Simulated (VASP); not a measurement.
# Fe3W (Pm-3m) in VASP: a series of runs

The runs below take Fe3W through single point, with PBEsol.

Everything below comes from runs of VASP 6.6.1. Logs are shortened: lines on timing, memory, paths and dates and some standing lists are left out, and cuts for length are marked.

## (1) The cell of the first run

Symmetry: Pm-3m, No. 221, cubic system. The conventional cell has a = 3.634 Å, b = 3.634 Å, c = 3.634 Å, α = 90.00°, β = 90.00°, γ = 90.00°. Within 3.4 Å of Fe (site symmetry 4/mmm) lie 8 Fe at 2.57 Å and 4 W at 2.57 Å. W (site symmetry m-3m) has 12 Fe at 2.57 Å within 3.4 Å.

## (2) Single point, PBEsol, collinear spin, ferrimagnetic start

Input file INCAR:

```
PREC = Accurate ; ENCUT = 520
EDIFF = 1E-6 ; ISMEAR = -1
SIGMA = 0.05 ; LREAL = False
LASPH = True ; NELM = 150
ALGO = Normal ; ISIF = 2
LWAVE = False ; LCHARG = False
ISPIN = 2 ; MAGMOM = 0.955 0.955 0.955 -0.295
LORBIT = 11 ; NUPDOWN = 2.57
LMAXMIX = 4 ; GGA = PS
NBANDS = 31
```

Input file KPOINTS:

```
Automatic mesh
0
Gamma
  8 8 8
```

Input file POSCAR:

```
Fe3W
1.0
    3.6335815567      0.0000000000      0.0000000000
    0.0000000000      3.6335815567      0.0000000000
    0.0000000000      0.0000000000      3.6335815567
Fe W
3 1
Direct
    0.0000000000      0.5000000000      0.5000000000
    0.5000000000      0.0000000000      0.5000000000
    0.5000000000      0.5000000000      0.0000000000
    0.0000000000      0.0000000000      0.0000000000
```

Potentials or basis: VASP PAW PBE potentials, release 64 (Fe, W_sv).

Command:

```sh
> cat potpaw_PBE.64/Fe/POTCAR potpaw_PBE.64/W_sv/POTCAR > POTCAR
> mpirun -np 1 vasp_std > vasp.out
```

OUTCAR:

```text
PREC = Accurate
   ENCUT = 520
   EDIFF = 1E-6
   ISMEAR = -1
   LREAL = False
   LASPH = True
   NELM = 150
   ISIF = 2
   ISPIN = 2
   LORBIT = 11
   NUPDOWN = 2.57
   GGA = PS

 ion  position               nearest neighbor table
   1  0.000  0.500  0.500-   2 2.57   3 2.57   4 2.57   3 2.57   4 2.57   2 2.57   4 2.57   4 2.57
                             2 2.57   3 2.57   3 2.57   2 2.57
   2  0.500  0.000  0.500-   1 2.57   3 2.57   4 2.57   3 2.57   4 2.57   1 2.57   3 2.57   3 2.57
                             1 2.57   4 2.57   4 2.57   1 2.57
   3  0.500  0.500  0.000-   1 2.57   2 2.57   4 2.57   1 2.57   2 2.57   2 2.57   4 2.57   2 2.57
                             1 2.57   4 2.57   1 2.57   4 2.57
   4  0.000  0.000  0.000-   1 2.57   2 2.57   3 2.57   1 2.57   2 2.57   1 2.57   3 2.57   1 2.57
                             2 2.57   3 2.57   2 2.57   3 2.57

  LATTYP: Found a simple cubic cell.
 ALAT       =     3.6335815567

  Lattice vectors:

 A1 = (   3.6335815567,   0.0000000000,   0.0000000000)
 A2 = (   0.0000000000,   3.6335815567,   0.0000000000)
 A3 = (   0.0000000000,   0.0000000000,   3.6335815567)

Analysis of symmetry for initial positions (statically):
=====================================================================
 Subroutine PRICEL returns:
 Original cell was already a primitive cell.

 Routine SETGRP: Setting up the symmetry group for a
 simple cubic supercell.

 Subroutine GETGRP returns: Found 48 space group operations
 (whereof 48 operations were pure point group operations)
 out of a pool of 48 trial point group operations.

The static configuration has the point symmetry O_h .

Analysis of symmetry for dynamics (positions and initial velocities):
=====================================================================
 Subroutine PRICEL returns:
 Original cell was already a primitive cell.

 Routine SETGRP: Setting up the symmetry group for a
 simple cubic supercell.

 Subroutine GETGRP returns: Found 48 space group operations
 (whereof 48 operations were pure point group operations)
 out of a pool of 48 trial point group operations.

The dynamic configuration has the point symmetry O_h .

Analysis of structural, dynamic, and magnetic symmetry:
=====================================================================
 Subroutine PRICEL returns:
 Original cell was already a primitive cell.

 Routine SETGRP: Setting up the symmetry group for a
 simple cubic supercell.

 Subroutine GETGRP returns: Found 48 space group operations
 (whereof 48 operations were pure point group operations)
 out of a pool of 48 trial point group operations.

[... 132 lines left out ...]
   IVDW    =     0    specifies the selected vdW correction
   LEPSILON=     F    determine dielectric tensor
   LRPA    =     F    only Hartree local field effects (RPA)
 spin polarized calculation
  energy-cutoff  :      520.00
  volume of cell :       47.97
 maximum number of plane-waves:      1328
 NGX is ok and might be reduce to    28
   NGX = 13   NGY = 13   NGZ = 13

 number of electron      37.9999991 magnetization       2.5699994

 Free energy of the ion-electron system (eV)
  ---------------------------------------------------
  ext. energy  EPLUGINS =         0.00000000
  ---------------------------------------------------
  free energy    TOTEN  =       -40.47628055 eV

  energy without entropy =      -40.43877127  energy(sigma->0) =      -40.45752591

 E-fermi :   7.7692     XC(G=0): -13.6799

 val. band max:        7.8460724045   @ k =   0.0000   0.0000   0.0000
 cond. band min:       7.7726641341   @ k =   0.2500   0.2500   0.2500
 fundamental gap:     -0.0734082704
 Fermi energy:         7.8530810891

 spin component 1

 k-point     1 :       0.0000    0.0000    0.0000
  band No.  band energies     occupation
      1     -66.1776      1.00000
      2     -30.3468      1.00000
      3     -30.3468      1.00000
      4     -30.3468      1.00000
      5      -1.1455      1.00000
      6       2.1652      1.00000
[... 805 lines left out ...]
     30      18.6070      0.00000
     31      19.7250      0.00000

 [... further k-points ...]

 spin component 2

 k-point     1 :       0.0000    0.0000    0.0000
  band No.  band energies     occupation
      1     -66.3321      1.00000
      2     -30.5525      1.00000
      3     -30.5525      1.00000
      4     -30.5525      1.00000
      5      -1.1069      1.00000
      6       2.4724      1.00000
[... 805 lines left out ...]
     30      18.8060      0.00000
     31      20.0265      0.00000

 [... further k-points ...]

------------------------ aborting loop because EDIFF is reached ----------------------------------------

  FORCE on cell =-STRESS in cart. coord.  units (eV):
  Direction    XX          YY          ZZ          XY          YZ          ZX
  --------------------------------------------------------------------------------------
  -------------------------------------------------------------------------------------
  Total       -3.6317951     -3.6317951     -3.6317951      0.0000000      0.0000000     -0.0000000
  in kB     -121.2906095   -121.2906095   -121.2906095      0.0000000      0.0000000     -0.0000000
  external PRESSURE =    -121.2906095 kB  Pullay stress =       0.0000000 kB

 VOLUME and BASIS-vectors are now :
 -----------------------------------------------------------------------------
  energy-cutoff  :      520.00
  volume of cell :       47.97
      direct lattice vectors                 reciprocal lattice vectors
     3.633581557  0.000000000  0.000000000     0.275210556  0.000000000  0.000000000
     0.000000000  3.633581557  0.000000000     0.000000000  0.275210556  0.000000000
     0.000000000  0.000000000  3.633581557     0.000000000  0.000000000  0.275210556

 POSITION                                       TOTAL-FORCE (eV/Angst)
 -----------------------------------------------------------------------------------
      0.00000      1.81679      1.81679         0.000000      0.000000      0.000000
      1.81679      0.00000      1.81679         0.000000      0.000000      0.000000
      1.81679      1.81679      0.00000         0.000000      0.000000      0.000000
      0.00000      0.00000      0.00000         0.000000      0.000000      0.000000
 -----------------------------------------------------------------------------------
    total drift:                                0.000000      0.000000      0.000000

  FREE ENERGIE OF THE ION-ELECTRON SYSTEM (eV)
  ---------------------------------------------------
  free  energy   TOTEN  =       -40.4762805513 eV

  energy  without entropy=      -40.4387712653  energy(sigma->0) =      -40.45752591

 total charge

# of ion       s       p       d       tot
------------------------------------------
    1        0.509   0.597   6.322   7.428
    2        0.509   0.597   6.322   7.428
    3        0.509   0.597   6.322   7.428
    4        2.446   6.328   3.298  12.072
--------------------------------------------------
tot          3.973   8.119  22.264  34.355

 magnetization (x)

# of ion       s       p       d       tot
------------------------------------------
    1       -0.001  -0.008   0.990   0.981
    2       -0.001  -0.008   0.990   0.981
    3       -0.001  -0.008   0.990   0.981
    4       -0.013  -0.024  -0.327  -0.364
--------------------------------------------------
tot         -0.015  -0.048   2.643   2.579
```

OSZICAR:

```text
N       E                     dE             d eps       ncg     rms          rms(c)
DAV:   1     0.314003400468E+03    0.31400E+03   -0.16466E+04  4348   0.153E+03
DAV:   2    -0.251959394472E+02   -0.33920E+03   -0.32080E+03  4375   0.385E+02
DAV:   3    -0.460049893663E+02   -0.20809E+02   -0.19091E+02  4908   0.111E+02
DAV:   4    -0.464740066109E+02   -0.46902E+00   -0.46589E+00  4926   0.178E+01
DAV:   5    -0.464827245324E+02   -0.87179E-02   -0.87173E-02  5444   0.223E+00    0.326E+01
DAV:   6    -0.494766786014E+02   -0.29940E+01   -0.49257E+01  5064   0.980E+01    0.267E+01
DAV:   7    -0.410764927302E+02    0.84002E+01   -0.39444E+01  5333   0.632E+01    0.931E+00
DAV:   8    -0.405159330924E+02    0.56056E+00   -0.14882E+00  6046   0.137E+01    0.227E+00
DAV:   9    -0.404904191666E+02    0.25514E-01   -0.52209E-02  5920   0.181E+00    0.116E+00
DAV:  10    -0.404773021620E+02    0.13117E-01   -0.87692E-03  5868   0.803E-01    0.486E-01
DAV:  11    -0.404763447069E+02    0.95746E-03   -0.16736E-03  4984   0.377E-01    0.143E-01
DAV:  12    -0.404762834852E+02    0.61222E-04   -0.12273E-04  5647   0.105E-01    0.447E-02
DAV:  13    -0.404762800147E+02    0.34704E-05   -0.27769E-05  5285   0.496E-02    0.240E-02
DAV:  14    -0.404762805513E+02   -0.53659E-06   -0.23193E-06  3920   0.135E-02
   1 F= -.40476281E+02 E0= -.40457526E+02  d E =-.375093E-01  mag=     2.5700
```

Wall time 42 s (1 thread of Intel Xeon 6975P-C (Granite Rapids), shared host); peak memory 0.22 GiB.

Results:

```
Free energy                                           : -40.4763 eV
Pressure                                              : -12.1 GPa
Net moment                                            : 2.57 μB per cell
Site moments                                          : Fe +0.98; W -0.36 μB
Valence electrons inside the program's atomic spheres : Fe 7.43; W 12.07
```

Caveat: the PAW data sets were made with another functional, which shifts forces and pressure a little; spin-orbit coupling is left out, which moves the levels of the heavy elements; the total moment is fixed, so each spin has its own Fermi level.

## (3) Single point, PBEsol, collinear spin, ferrimagnetic start

Input file INCAR:

```
SYSTEM = Fe3W
  PREC = Accurate
  ENCUT = 520
  EDIFF = 1E-6
  ISMEAR = -1
  SIGMA = 0.05
  LREAL = .False.
  LASPH = .True.
  NELM = 150
  ALGO = Normal
  ISIF = 2
  LWAVE = .False.
  LCHARG = .False.
  ISPIN = 2
  MAGMOM = 1.145 1.145 1.145 -0.355
  LORBIT = 11
  NUPDOWN = 3.08
  LMAXMIX = 4
  GGA = PS
  NBANDS = 31
```

Input file KPOINTS:

```
Automatic mesh
0
Gamma
  8 8 8
  0 0 0
```

POSCAR is that of step 2.

Potentials or basis: VASP PAW PBE potentials, release 64 (Fe, W_sv).

Command:

```sh
> cat potpaw_PBE.64/Fe/POTCAR potpaw_PBE.64/W_sv/POTCAR > POTCAR
> mpirun -np 1 vasp_std > vasp.out
```

OUTCAR:

```text
SYSTEM = Fe3W
   PREC = Accurate
   ENCUT = 520
   EDIFF = 1E-6
   ISMEAR = -1
   LREAL = .False.
   LASPH = .True.
   NELM = 150
   ISIF = 2
   ISPIN = 2
   LORBIT = 11
   NUPDOWN = 3.08
   GGA = PS

 ion  position               nearest neighbor table
   1  0.000  0.500  0.500-   2 2.57   3 2.57   4 2.57   3 2.57   4 2.57   2 2.57   4 2.57   4 2.57
                             2 2.57   3 2.57   3 2.57   2 2.57
   2  0.500  0.000  0.500-   1 2.57   3 2.57   4 2.57   3 2.57   4 2.57   1 2.57   3 2.57   3 2.57
                             1 2.57   4 2.57   4 2.57   1 2.57
   3  0.500  0.500  0.000-   1 2.57   2 2.57   4 2.57   1 2.57   2 2.57   2 2.57   4 2.57   2 2.57
                             1 2.57   4 2.57   1 2.57   4 2.57
   4  0.000  0.000  0.000-   1 2.57   2 2.57   3 2.57   1 2.57   2 2.57   1 2.57   3 2.57   1 2.57
                             2 2.57   3 2.57   2 2.57   3 2.57

  LATTYP: Found a simple cubic cell.
 ALAT       =     3.6335815567

  Lattice vectors:

 A1 = (   3.6335815567,   0.0000000000,   0.0000000000)
 A2 = (   0.0000000000,   3.6335815567,   0.0000000000)
 A3 = (   0.0000000000,   0.0000000000,   3.6335815567)

Analysis of symmetry for initial positions (statically):
=====================================================================
 Subroutine PRICEL returns:
[... 1841 lines left out ...]
  -------------------------------------------------------------------------------------
  Total       -3.0861178     -3.0861178     -3.0861178      0.0000000      0.0000000      0.0000000
  in kB     -103.0666930   -103.0666930   -103.0666930      0.0000000      0.0000000      0.0000000
  external PRESSURE =    -103.0666930 kB  Pullay stress =       0.0000000 kB

 VOLUME and BASIS-vectors are now :
 -----------------------------------------------------------------------------
  energy-cutoff  :      520.00
  volume of cell :       47.97
      direct lattice vectors                 reciprocal lattice vectors
     3.633581557  0.000000000  0.000000000     0.275210556  0.000000000  0.000000000
     0.000000000  3.633581557  0.000000000     0.000000000  0.275210556  0.000000000
     0.000000000  0.000000000  3.633581557     0.000000000  0.000000000  0.275210556

 POSITION                                       TOTAL-FORCE (eV/Angst)
 -----------------------------------------------------------------------------------
      0.00000      1.81679      1.81679         0.000000      0.000000      0.000000
      1.81679      0.00000      1.81679         0.000000      0.000000      0.000000
      1.81679      1.81679      0.00000         0.000000      0.000000      0.000000
      0.00000      0.00000      0.00000         0.000000      0.000000      0.000000
 -----------------------------------------------------------------------------------
    total drift:                                0.000000      0.000000      0.000000

  FREE ENERGIE OF THE ION-ELECTRON SYSTEM (eV)
  ---------------------------------------------------
  free  energy   TOTEN  =       -40.4476660859 eV

  energy  without entropy=      -40.4125460195  energy(sigma->0) =      -40.43010605

 total charge

# of ion       s       p       d       tot
------------------------------------------
    1        0.509   0.597   6.320   7.427
    2        0.509   0.597   6.320   7.427
    3        0.509   0.597   6.320   7.427
    4        2.447   6.329   3.302  12.078
--------------------------------------------------
tot          3.975   8.121  22.264  34.359

 magnetization (x)

# of ion       s       p       d       tot
------------------------------------------
    1       -0.001  -0.011   1.186   1.174
    2       -0.001  -0.011   1.186   1.174
    3       -0.001  -0.011   1.186   1.174
    4       -0.016  -0.029  -0.385  -0.429
--------------------------------------------------
tot         -0.020  -0.061   3.174   3.093
```

OSZICAR:

```text
N       E                     dE             d eps       ncg     rms          rms(c)
DAV:   1     0.314240908343E+03    0.31424E+03   -0.16466E+04  4348   0.153E+03
DAV:   2    -0.250122802679E+02   -0.33925E+03   -0.32075E+03  4375   0.385E+02
DAV:   3    -0.458458333920E+02   -0.20834E+02   -0.19104E+02  4908   0.111E+02
DAV:   4    -0.463152096452E+02   -0.46938E+00   -0.46605E+00  4912   0.178E+01
DAV:   5    -0.463239625159E+02   -0.87529E-02   -0.87521E-02  5466   0.224E+00    0.326E+01
DAV:   6    -0.494991628126E+02   -0.31752E+01   -0.49857E+01  5080   0.978E+01    0.270E+01
DAV:   7    -0.409990312912E+02    0.85001E+01   -0.37878E+01  5309   0.629E+01    0.935E+00
DAV:   8    -0.404852952298E+02    0.51374E+00   -0.14763E+00  5967   0.132E+01    0.235E+00
DAV:   9    -0.404616205998E+02    0.23675E-01   -0.50154E-02  5992   0.179E+00    0.108E+00
DAV:  10    -0.404490181980E+02    0.12602E-01   -0.81711E-03  5953   0.756E-01    0.450E-01
DAV:  11    -0.404476932843E+02    0.13249E-02   -0.15081E-03  4962   0.342E-01    0.129E-01
DAV:  12    -0.404476674100E+02    0.25874E-04   -0.12451E-04  5398   0.103E-01    0.435E-02
DAV:  13    -0.404476680114E+02   -0.60134E-06   -0.22887E-05  5419   0.445E-02    0.236E-02
DAV:  14    -0.404476664949E+02    0.15164E-05   -0.17707E-06  3646   0.126E-02    0.881E-03
DAV:  15    -0.404476660859E+02    0.40905E-06   -0.34393E-07  2457   0.659E-03
   1 F= -.40447666E+02 E0= -.40430106E+02  d E =-.351201E-01  mag=     3.0800
```

stdout:

```text
POSCAR found type information on POSCAR FeW
 POSCAR found :  2 types and       4 ions
 scaLAPACK will be used
 -----------------------------------------------------------------------------
|                                                                             |
|                                                                             |
|     You enforced a specific xc type in the INCAR file but a different       |
|     I HOPE YOU KNOW WHAT YOU ARE DOING!                                     |
|                                                                             |
 -----------------------------------------------------------------------------

 LDA part: xc-table for (Slater+PW92), standard interpolation
 POSCAR, INCAR and KPOINTS ok, starting setup
 FFT: planning ... GRIDC
 FFT: planning ... GRID_SOFT
 FFT: planning ... GRID
 WAVECAR not read
 entering main loop
```

Wall time 48 s (1 thread of Intel Xeon 6975P-C (Granite Rapids), shared host); peak memory 0.22 GiB.

Results:

```yaml
Free_energy: -40.4477 eV
Pressure: -10.3 GPa
Net_moment: 3.08 μB per cell
Site_moments: Fe +1.17; W -0.43 μB
Valence_electrons_inside_the_program's_atomic_spheres: Fe 7.43; W 12.08
```

Caveat: the PAW data sets were made with another functional, which shifts forces and pressure a little; spin-orbit coupling is left out, which moves the levels of the heavy elements; the total moment is fixed, so each spin has its own Fermi level.
